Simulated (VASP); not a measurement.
# LuSeO3F (P1) in VASP: further runs

Runs on LuSeO3F. Level: PBEsol. Tasks: single point.

All numbers are computed with VASP 6.6.1; they aren't measurements. Logs are shortened: lines on timing, memory, paths and dates and some standing lists are left out, and cuts for length are marked.

**1. The cell of the first run**

The typed cell holds 24 atoms: a = 8.153 Å, b = 8.153 Å, c = 6.528 Å, α = 92.78°, β = 87.22°, γ = 63.66°.

**2. Single point, PBEsol**

The input, INCAR:

```
PREC = Accurate ; ENCUT = 520
EDIFF = 1E-6 ; ISMEAR = -1
SIGMA = 0.05 ; LREAL = Auto
LASPH = T ; NELM = 100
ALGO = Normal ; ISIF = 2
LWAVE = F ; LCHARG = F
GGA = PS ; NBANDS = 130
```

The input, KPOINTS:

```
regular mesh
0
Gamma
  1 1 2
```

The input, POSCAR:

```
LuSeO3F
1.0
   -4.2994010000     -6.9267470000      0.0000000000
    4.2994010000     -6.9267470000      0.0000000000
   -0.6014240000      0.0000000000      6.5004590000
Lu Se O F
4 4 12 4
Direct
    0.0930098039      0.6562740951      0.6162026405
    0.8933451937      0.3458079038      0.3601745661
    0.6149375893      0.1488119745      0.6295709272
    0.3956945872      0.8566537374      0.3856650738
    0.8020214589      0.4402355486      0.8498784470
    0.2082602969      0.5331266774      0.1470357709
    0.2769657521      0.9618841726      0.8700001031
    0.7126280958      0.0386625173      0.1498971073
    0.0779005728      0.6745738571      0.9671009386
    0.9492511656      0.3091894848      0.0164911432
    0.9593339242      0.4702837593      0.6783520979
    0.2223512285      0.7055302143      0.3019171415
    0.0284595637      0.5414327681      0.3155469483
    0.7787434973      0.2885540379      0.6628916512
    0.5857979985      0.1536255722      0.9669009527
    0.4150289484      0.8439891736      0.0476735566
    0.4173964362      1.0013214699      0.6927356976
    0.7242414968      0.1958873891      0.3084243743
    0.5731734865     -0.0015487397      0.3587131309
    0.2620011191      0.8127169268      0.6773060179
    0.3577033704      0.4174079481      0.6113722123
    0.6474230542      0.6035393384      0.3653434319
    0.8688141243      0.9060305466      0.6752446250
    0.1597898075      0.1156064211      0.3603745520
```

Potentials or basis: VASP PAW PBE potentials, release 64 (Lu, Se, O, F).

The run is started by

```sh
cat potpaw_PBE.64/Lu/POTCAR potpaw_PBE.64/Se/POTCAR potpaw_PBE.64/O/POTCAR potpaw_PBE.64/F/POTCAR > POTCAR
mpirun -np 1 vasp_std > vasp.out
```

OUTCAR:

```text
PREC = Accurate
   ENCUT = 520
   EDIFF = 1E-6
   ISMEAR = -1
   LREAL = Auto
   LASPH = T
   NELM = 100
   ISIF = 2
   GGA = PS

 ion  position               nearest neighbor table
   1  0.093  0.656  0.616-  23 2.05  21 2.17  11 2.27   9 2.28  20 2.29  13 2.32  12 2.39   6 3.14
                             4 3.81
   2  0.893  0.346  0.360-  24 2.15  22 2.16  18 2.24  10 2.25  14 2.30  13 2.33  11 2.45   5 3.22
                             3 3.73
   3  0.615  0.149  0.630-  14 2.12  23 2.18  15 2.20  19 2.23  21 2.28  18 2.35  17 2.43   8 3.18
                             2 3.73
   4  0.396  0.857  0.386-  24 2.16  22 2.16  16 2.20  19 2.22  20 2.27  12 2.32  17 2.33   7 3.22
                             1 3.81
   5  0.802  0.440  0.850-  10 1.69  11 1.77  14 1.77   2 3.22
   6  0.208  0.533  0.147-   9 1.73  12 1.74  13 1.76   1 3.14
   7  0.277  0.962  0.870-  16 1.68  17 1.73  20 1.75   4 3.22
   8  0.713  0.039  0.150-  18 1.65  15 1.66  19 1.87   3 3.18
   9  0.078  0.675  0.967-   6 1.73   1 2.28
  10  0.949  0.309  0.016-   5 1.69   2 2.25
  11  0.959  0.470  0.678-   5 1.77   1 2.27   2 2.45
  12  0.222  0.706  0.302-   6 1.74   4 2.32   1 2.39
  13  0.028  0.541  0.316-   6 1.76   1 2.32   2 2.33
  14  0.779  0.289  0.663-   5 1.77   3 2.12   2 2.30
  15  0.586  0.154  0.967-   8 1.66   3 2.20
  16  0.415  0.844  0.048-   7 1.68   4 2.20
  17  0.417  0.001  0.693-   7 1.73   4 2.33   3 2.43
  18  0.724  0.196  0.308-   8 1.65   2 2.24   3 2.35
  19  0.573  0.998  0.359-   8 1.87   4 2.22   3 2.23
  20  0.262  0.813  0.677-   7 1.75   4 2.27   1 2.29
  21  0.358  0.417  0.611-   1 2.17   3 2.28
  22  0.647  0.604  0.365-   4 2.16   2 2.16
  23  0.869  0.906  0.675-   1 2.05   3 2.18
  24  0.160  0.116  0.360-   2 2.15   4 2.16

  LATTYP: Found a base centered monoclinic cell.
 ALAT       =     8.5988020000
 B/A-ratio  =     1.6110958247
 C/A-ratio  =     0.7592013003
 COS(beta)  =    -0.0921267738

  Lattice vectors:

 A1 = (   4.2994010000,  -6.9267470000,   0.0000000000)
 A2 = (   4.2994010000,   6.9267470000,   0.0000000000)
 A3 = (  -0.6014240000,   0.0000000000,   6.5004590000)

Analysis of symmetry for initial positions (statically):
=====================================================================
 Subroutine PRICEL returns:
 Original cell was already a primitive cell.

 Routine SETGRP: Setting up the symmetry group for a
 base centered monoclinic supercell.

 Subroutine GETGRP returns: Found  1 space group operations
 (whereof  1 operations were pure point group operations)
 out of a pool of  4 trial point group operations.

The static configuration has the point symmetry C_1 .

Analysis of symmetry for dynamics (positions and initial velocities):
=====================================================================
 Subroutine PRICEL returns:
 Original cell was already a primitive cell.

 Routine SETGRP: Setting up the symmetry group for a
 base centered monoclinic supercell.

 Subroutine GETGRP returns: Found  1 space group operations
 (whereof  1 operations were pure point group operations)
 out of a pool of  4 trial point group operations.

The dynamic configuration has the point symmetry C_1 .

 Subroutine INISYM returns: Found  1 space group operations
 (whereof  1 operations are pure point group operations),
 and found     1 'primitive' translations

----------------------------------------------------------------------------------------

                                     Primitive cell

  volume of cell :     387.1786

  direct lattice vectors                    reciprocal lattice vectors
    -4.299401000 -6.926747000  0.000000000    -0.116295270 -0.072183956 -0.010759666
     4.299401000 -6.926747000  0.000000000     0.116295270 -0.072183956  0.010759666
    -0.601424000  0.000000000  6.500459000     0.000000000  0.000000000  0.153835291

  length of vectors
     8.152586888  8.152586888  6.528221660     0.137298520  0.137298520  0.153835291

  position of ions in fractional coordinates (direct lattice)
     0.093009804  0.656274095  0.616202640
     0.893345194  0.345807904  0.360174566
     0.614937589  0.148811974  0.629570927
     0.395694587  0.856653737  0.385665074
     0.802021459  0.440235549  0.849878447
     0.208260297  0.533126677  0.147035771
[... 16 lines left out ...]
     0.868814124  0.906030547  0.675244625
     0.159789807  0.115606421  0.360374552

  ion indices of the primitive-cell ions
   primitive index   ion index
                 1           1
                 2           2
                 3           3
                 4           4
                 5           5
                 6           6
[... 16 lines left out ...]
                23          23
                24          24

----------------------------------------------------------------------------------------

 KPOINTS: regular mesh

Automatic generation of k-mesh.
 Grid dimensions read from file:
 generate k-points for:    1    1    2

 Generating k-lattice:

  Cartesian coordinates                     Fractional coordinates (reciprocal lattice)
    -0.116295270 -0.072183956 -0.010759666     1.000000000  0.000000000  0.000000000
     0.116295270 -0.072183956  0.010759666     0.000000000  1.000000000  0.000000000
     0.000000000  0.000000000  0.076917645     0.000000000  0.000000000  0.500000000

  Length of vectors
     0.137298520  0.137298520  0.076917645

  Shift w.r.t. Gamma in fractional coordinates (k-lattice)
     0.000000000  0.000000000  0.000000000

 Subroutine IBZKPT returns following result:
 ===========================================

 Found      2 irreducible k-points:

 Following reciprocal coordinates:
            Coordinates               Weight
  0.000000  0.000000  0.000000      1.000000
  0.000000  0.000000  0.500000      1.000000
   k-points           NKPTS =      2   k-points in BZ     NKDIM =      2   number of bands    NBANDS=    130
   number of dos      NEDOS =    301   number of ions     NIONS =     24
   total plane-waves  NPLWV = 204800
   dimension x,y,z NGX =    64 NGY =   64 NGZ =   50
   dimension x,y,z NGXF=   128 NGYF=  128 NGZF=  100
   ions per type =               4   4  12   4
   NGX,Y,Z   is equivalent  to a cutoff of  13.05, 13.05, 12.73 a.u.
   NGXF,Y,Z  is equivalent  to a cutoff of  26.10, 26.10, 25.47 a.u.
 SYSTEM =  unknown system
   PREC   = accura    normal or accurate (medium, high low for compatibility)
   ISTART =      0    job   : 0-new  1-cont  2-samecut
   ICHARG =      2    charge: 1-file 2-atom 10-const
   ISPIN  =      1    spin polarized calculation?
   LNONCOLLINEAR =      F non collinear calculations
   LSORBIT =      F    spin-orbit coupling
   LASPH  =      T    aspherical Exc in radial PAW
   ENCUT  =  520.0 eV  38.22 Ry    6.18 a.u.  15.16 15.16 12.14*2*pi/ulx,y,z
   NELM   =    100;   NELMIN=  2; NELMDL= -5     # of ELM steps
   EDIFF  = 0.1E-05   stopping-criterion for ELM
   LREAL  =      T    real-space projection
   EDIFFG = 0.1E-04   stopping-criterion for IOM
   NSW    =      0    number of steps for IOM
   IBRION =     -1    ionic relax: 0-MD 1-quasi-New 2-CG
   NFREE  =      0    steps in history (QN), initial steepest desc. (CG)
   ISIF   =      2    stress and relaxation
   ISYM   =      2    0-nonsym 1-usesym 2-fastsym
   POTIM  = 0.5000    time-step for ionic-motion
   TEBEG  =    0.0;   TEEND  =   0.0 temperature during run
   PSTRESS=    0.0 pullay stress
   NELECT =     224.0000    total number of electrons
   NUPDOWN=      -1.0000    fix difference up-down
   EMIN   =  10.00;   EMAX   =-10.00  energy-range for DOS
   EFERMI =   0.00;   METHOD = LEGACY
   ISMEAR =    -1;   SIGMA  =   0.05  broadening in eV -4-tet -1-fermi 0-gaus
   EFERMI_NEDOS =   21; number of points for ismear=-14 and -15
   IALGO  =     38    algorithm
   IMIX   =      4    mixing-type and parameters
     AMIX     =   0.40;   BMIX     =  1.00
     AMIX_MAG =   1.60;   BMIX_MAG =  1.00
  volume/ion in A,a.u.               =      16.13       108.87
  Fermi-wavevector in a.u.,A,eV,Ry     =   1.364124  2.577820 25.318174  1.860833
  Thomas-Fermi vector in A             =   2.490467
   LORBIT       =      0    0 simple, 1 ext, 2 COOP (PROOUT), +10 PAW based schemes
   GGA     = PS    functional components
   LHFCALC =     F    Hartree Fock is set to
   AEXX    =    0.0000 exact exchange contribution
   IVDW    =     0    specifies the selected vdW correction
   LEPSILON=     F    determine dielectric tensor
   LRPA    =     F    only Hartree local field effects (RPA)
 non-spin polarized calculation
  energy-cutoff  :      520.00
  volume of cell :      387.18
 maximum number of plane-waves:     10432
 NGX is ok and might be reduce to    64
   NGX = 31   NGY = 31   NGZ = 25

 number of electron     224.0000002 magnetization

 Free energy of the ion-electron system (eV)
  ---------------------------------------------------
  ext. energy  EPLUGINS =         0.00000000
  ---------------------------------------------------
  free energy    TOTEN  =      -161.21883834 eV

  energy without entropy =     -161.21883834  energy(sigma->0) =     -161.21883834

 E-fermi :   1.5012     XC(G=0):  -9.4341

 val. band max:        0.1297079571   @ k =   0.0000   0.0000   0.0000
 cond. band min:       3.7780953404   @ k =   0.0000   0.0000   0.0000
 fundamental gap:      3.6483873833
 Fermi energy:         1.5012248175

 k-point     1 :       0.0000    0.0000    0.0000
  band No.  band energies     occupation
      1     -53.8838      2.00000
      2     -53.7342      2.00000
      3     -53.3221      2.00000
      4     -53.2582      2.00000
      5     -25.1806      2.00000
      6     -25.1064      2.00000
[... 116 lines left out ...]
    123       6.1071      0.00000
    124       6.3532      0.00000

 k-point     2 :       0.0000    0.0000    0.5000
  band No.  band energies     occupation
      1     -53.8838      2.00000
      2     -53.7342      2.00000
      3     -53.3221      2.00000
      4     -53.2582      2.00000
      5     -25.1805      2.00000
      6     -25.1062      2.00000
[... 116 lines left out ...]
    123       6.1882      0.00000
    124       6.3292      0.00000
 [bands above 124 left out]

------------------------ aborting loop because EDIFF is reached ----------------------------------------

  FORCE on cell =-STRESS in cart. coord.  units (eV):
  Direction    XX          YY          ZZ          XY          YZ          ZX
  --------------------------------------------------------------------------------------
  -------------------------------------------------------------------------------------
  Total       -0.2615193     -1.2721408     -2.3710690     -2.2783077     -3.7731788      1.2755301
  in kB       -1.0821890     -5.2642252     -9.8116823     -9.4278281    -15.6137304      5.2782504
  external PRESSURE =      -5.3860322 kB  Pullay stress =       0.0000000 kB

 VOLUME and BASIS-vectors are now :
 -----------------------------------------------------------------------------
  energy-cutoff  :      520.00
  volume of cell :      387.18
      direct lattice vectors                 reciprocal lattice vectors
    -4.299401000 -6.926747000  0.000000000    -0.116295270 -0.072183956 -0.010759666
     4.299401000 -6.926747000  0.000000000     0.116295270 -0.072183956  0.010759666
    -0.601424000  0.000000000  6.500459000     0.000000000  0.000000000  0.153835291

 POSITION                                       TOTAL-FORCE (eV/Angst)
 -----------------------------------------------------------------------------------
      2.05110     -5.19010      4.00560        -1.338339     -0.130672      0.311020
     -2.57070     -8.58330      2.34130        -0.035485     -1.145746      0.367918
     -2.38270     -5.29030      4.09250         0.913513      2.026936      0.066487
      1.74990     -8.67470      2.50700        -0.014871      0.200268      0.217540
     -2.06660     -8.60480      5.52460        -0.485772     -1.243874     -0.813660
      1.30830     -5.13540      0.95580         2.637223     -0.199307     -0.576982
[... 16 lines left out ...]
     -0.24610    -12.29390      4.38940         1.201451      0.027384     -0.063304
     -0.40670     -1.90760      2.34260         0.507224      0.134489     -0.125989
 -----------------------------------------------------------------------------------
    total drift:                               -0.010723     -0.012622      0.009402

  FREE ENERGIE OF THE ION-ELECTRON SYSTEM (eV)
  ---------------------------------------------------
  free  energy   TOTEN  =      -161.2188383351 eV

  energy  without entropy=     -161.2188383351  energy(sigma->0) =     -161.21883834
```

Wall time 8.6 min (1 thread of Oxide Virtual Turin-like, shared host); peak memory 0.48 GiB.

What came out:

| Item | Value |
| --- | --- |
| Free energy | -161.2188 eV |
| Pressure | -0.5 GPa |
| Largest force | 3.700 eV/Å |
| Band gap on the k mesh | 3.65 eV |

Forces in eV/Å, atoms in the order of the input:
```
Lu  -1.338 -0.131  0.311
Lu  -0.035 -1.146  0.368
Lu   0.914  2.027  0.066
Lu  -0.015  0.200  0.218
Se  -0.486 -1.244 -0.814
Se   2.637 -0.199 -0.577
Se   0.725 -0.053 -0.603
Se  -2.229  2.942 -0.267
O   -1.378  0.221  0.192
O    0.495  0.492  0.169
O    0.619  1.152  0.193
O   -0.533  0.049  0.653
O   -0.679  0.146 -0.079
O   -0.002 -1.050  0.574
O    1.106 -0.063 -0.092
O   -0.710 -0.091 -0.294
O   -0.223 -1.055  0.010
O    0.937 -2.307  1.542
O    0.022 -0.991 -1.552
O   -0.388  0.819  0.045
F   -0.892  0.015  0.179
F   -0.256  0.105 -0.054
F    1.201  0.027 -0.063
F    0.507  0.134 -0.126
```

Levels at points of the mesh, in eV from the valence-band top:
```tsv
k point	band 108	band 109	band 110	band 111	band 112	band 113	band 114	band 115	band 116	band 117
(0.00, 0.00, 0.00)	-0.70	-0.67	-0.47	-0.21	0.00	3.65	3.74	4.07	4.62	4.66
(0.00, 0.00, 0.50)	-0.84	-0.64	-0.40	-0.34	-0.14	3.84	3.86	4.28	4.30	4.65
```

Caveat: the k points lie up to 0.86 Å⁻¹ apart; the atoms stand as in a frame of molecular dynamics; the PAW data sets were made with another functional, which shifts forces and pressure a little; spin-orbit coupling is left out, which moves the levels of the heavy elements.

**3. Single point, PBEsol**

The input, INCAR:

```
SYSTEM = LuSeO3F
PREC = Accurate
ENCUT = 520
EDIFF = 1E-6
ISMEAR = -1
SIGMA = 0.05
LREAL = Auto
LASPH = .TRUE.
NELM = 60
ALGO = Normal
ISIF = 2
LWAVE = .FALSE.
LCHARG = .FALSE.
GGA = PS
NBANDS = 130
```

The input, KPOINTS:

```
regular mesh
0
G
  1 1 2
  0 0 0
```

The input, POSCAR:

```
LuSeO3F
1.0
   -4.2994010000     -6.9267470000      0.0000000000
    4.2994010000     -6.9267470000      0.0000000000
   -0.6014240000      0.0000000000      6.5004590000
Lu Se O F
4 4 12 4
Direct
    0.1079118248      0.6471756643      0.6252020050
    0.8838049581      0.3514502056      0.3682816860
    0.6107545122      0.1446938967      0.6102492147
    0.3736660222      0.8769931978      0.3980641982
    0.8236904731      0.4217137549      0.8658465502
    0.1876101575      0.5307790085      0.1729570173
    0.2493766105      1.0270811553      0.8567395010
    0.7589235884     -0.0050054794      0.1110075458
    0.1073385702      0.6124076541      0.9447486708
    0.9626011257      0.3002283093      0.0410586391
    0.9580367640      0.4657484558      0.6701680604
    0.2162511454      0.6935409980      0.3399606089
    0.0154405280      0.5534845388      0.3379761337
    0.8363874859      0.2471803129      0.6829825402
    0.5848280560      0.1544367100      0.9940990321
    0.3830117998      0.8942111160      0.0178756608
    0.3990356352      1.0409043539      0.6671682723
    0.7898441671      0.1242068298      0.3015479368
    0.6172244419     -0.0778514866      0.3011018145
    0.2388146770      0.8559993822      0.6958893210
    0.4304723785      0.4161010563      0.5809743589
    0.6078711537      0.5955220120      0.3807731116
    0.8494787637      0.9045191808      0.6809519143
    0.1587073334      0.1166744584      0.3178852447
```

Potentials or basis: VASP PAW PBE potentials, release 64 (Lu, Se, O, F).

The run is started by

```sh
cat potpaw_PBE.64/Lu/POTCAR potpaw_PBE.64/Se/POTCAR potpaw_PBE.64/O/POTCAR potpaw_PBE.64/F/POTCAR > POTCAR
mpirun -np 1 vasp_std > vasp.out
```

It took 9.9 min on 1 thread of Oxide Virtual Turin-like, shared host; peak memory 0.49 GiB.

The run converged. Its results:

| Property | Result |
| --- | --- |
| Free energy | -159.0145 eV |
| Pressure | -1.2 GPa |
| Largest force | 3.766 eV/Å |
| Band gap on the k mesh | 3.26 eV |

Forces on the atoms (eV/Å):
```
Lu   0.702 -0.214  1.070
Lu   0.192 -0.093  1.355
Lu  -1.303  0.844  0.172
Lu  -1.368 -0.227 -1.431
Se   0.217 -0.072 -2.633
Se  -2.131 -1.974 -1.504
Se  -0.176  0.745 -0.235
Se   1.196  3.366  1.192
O    0.268 -0.170  1.350
O    0.787 -0.169  0.169
O    0.194  0.042  0.836
O    0.315 -0.940 -1.353
O    1.016  2.191  0.604
O    0.896  0.659  0.376
O   -0.205 -0.461 -1.058
O   -1.280  0.011  1.502
O   -0.357 -1.955 -0.931
O    0.696 -1.364  1.505
O    0.177 -2.469 -0.451
O    0.001  1.647 -0.971
F    0.849  0.509  0.339
F   -0.922 -0.016 -0.235
F   -0.917  0.162 -0.141
F    1.153 -0.053  0.472
```

Stress tensor (GPa, compression positive):
```
-0.75  0.13 -0.98
 0.13 -2.49 -0.12
-0.98 -0.12 -0.23
```

Levels at points of the mesh, in eV from the valence-band top:
| k point | band 110 | band 111 | band 112 | band 113 | band 114 | band 115 |
| --- | --- | --- | --- | --- | --- | --- |
| (0.00, 0.00, 0.00) | -0.39 | -0.19 | 0.00 | 3.26 | 3.56 | 3.81 |
| (0.00, 0.00, 0.50) | -0.37 | -0.09 | -0.01 | 3.40 | 3.65 | 4.17 |

Caveat: the k points lie up to 0.86 Å⁻¹ apart; the atoms stand as in a frame of molecular dynamics; the PAW data sets were made with another functional, which shifts forces and pressure a little; spin-orbit coupling is left out, which moves the levels of the heavy elements. A k mesh can miss the band edges.
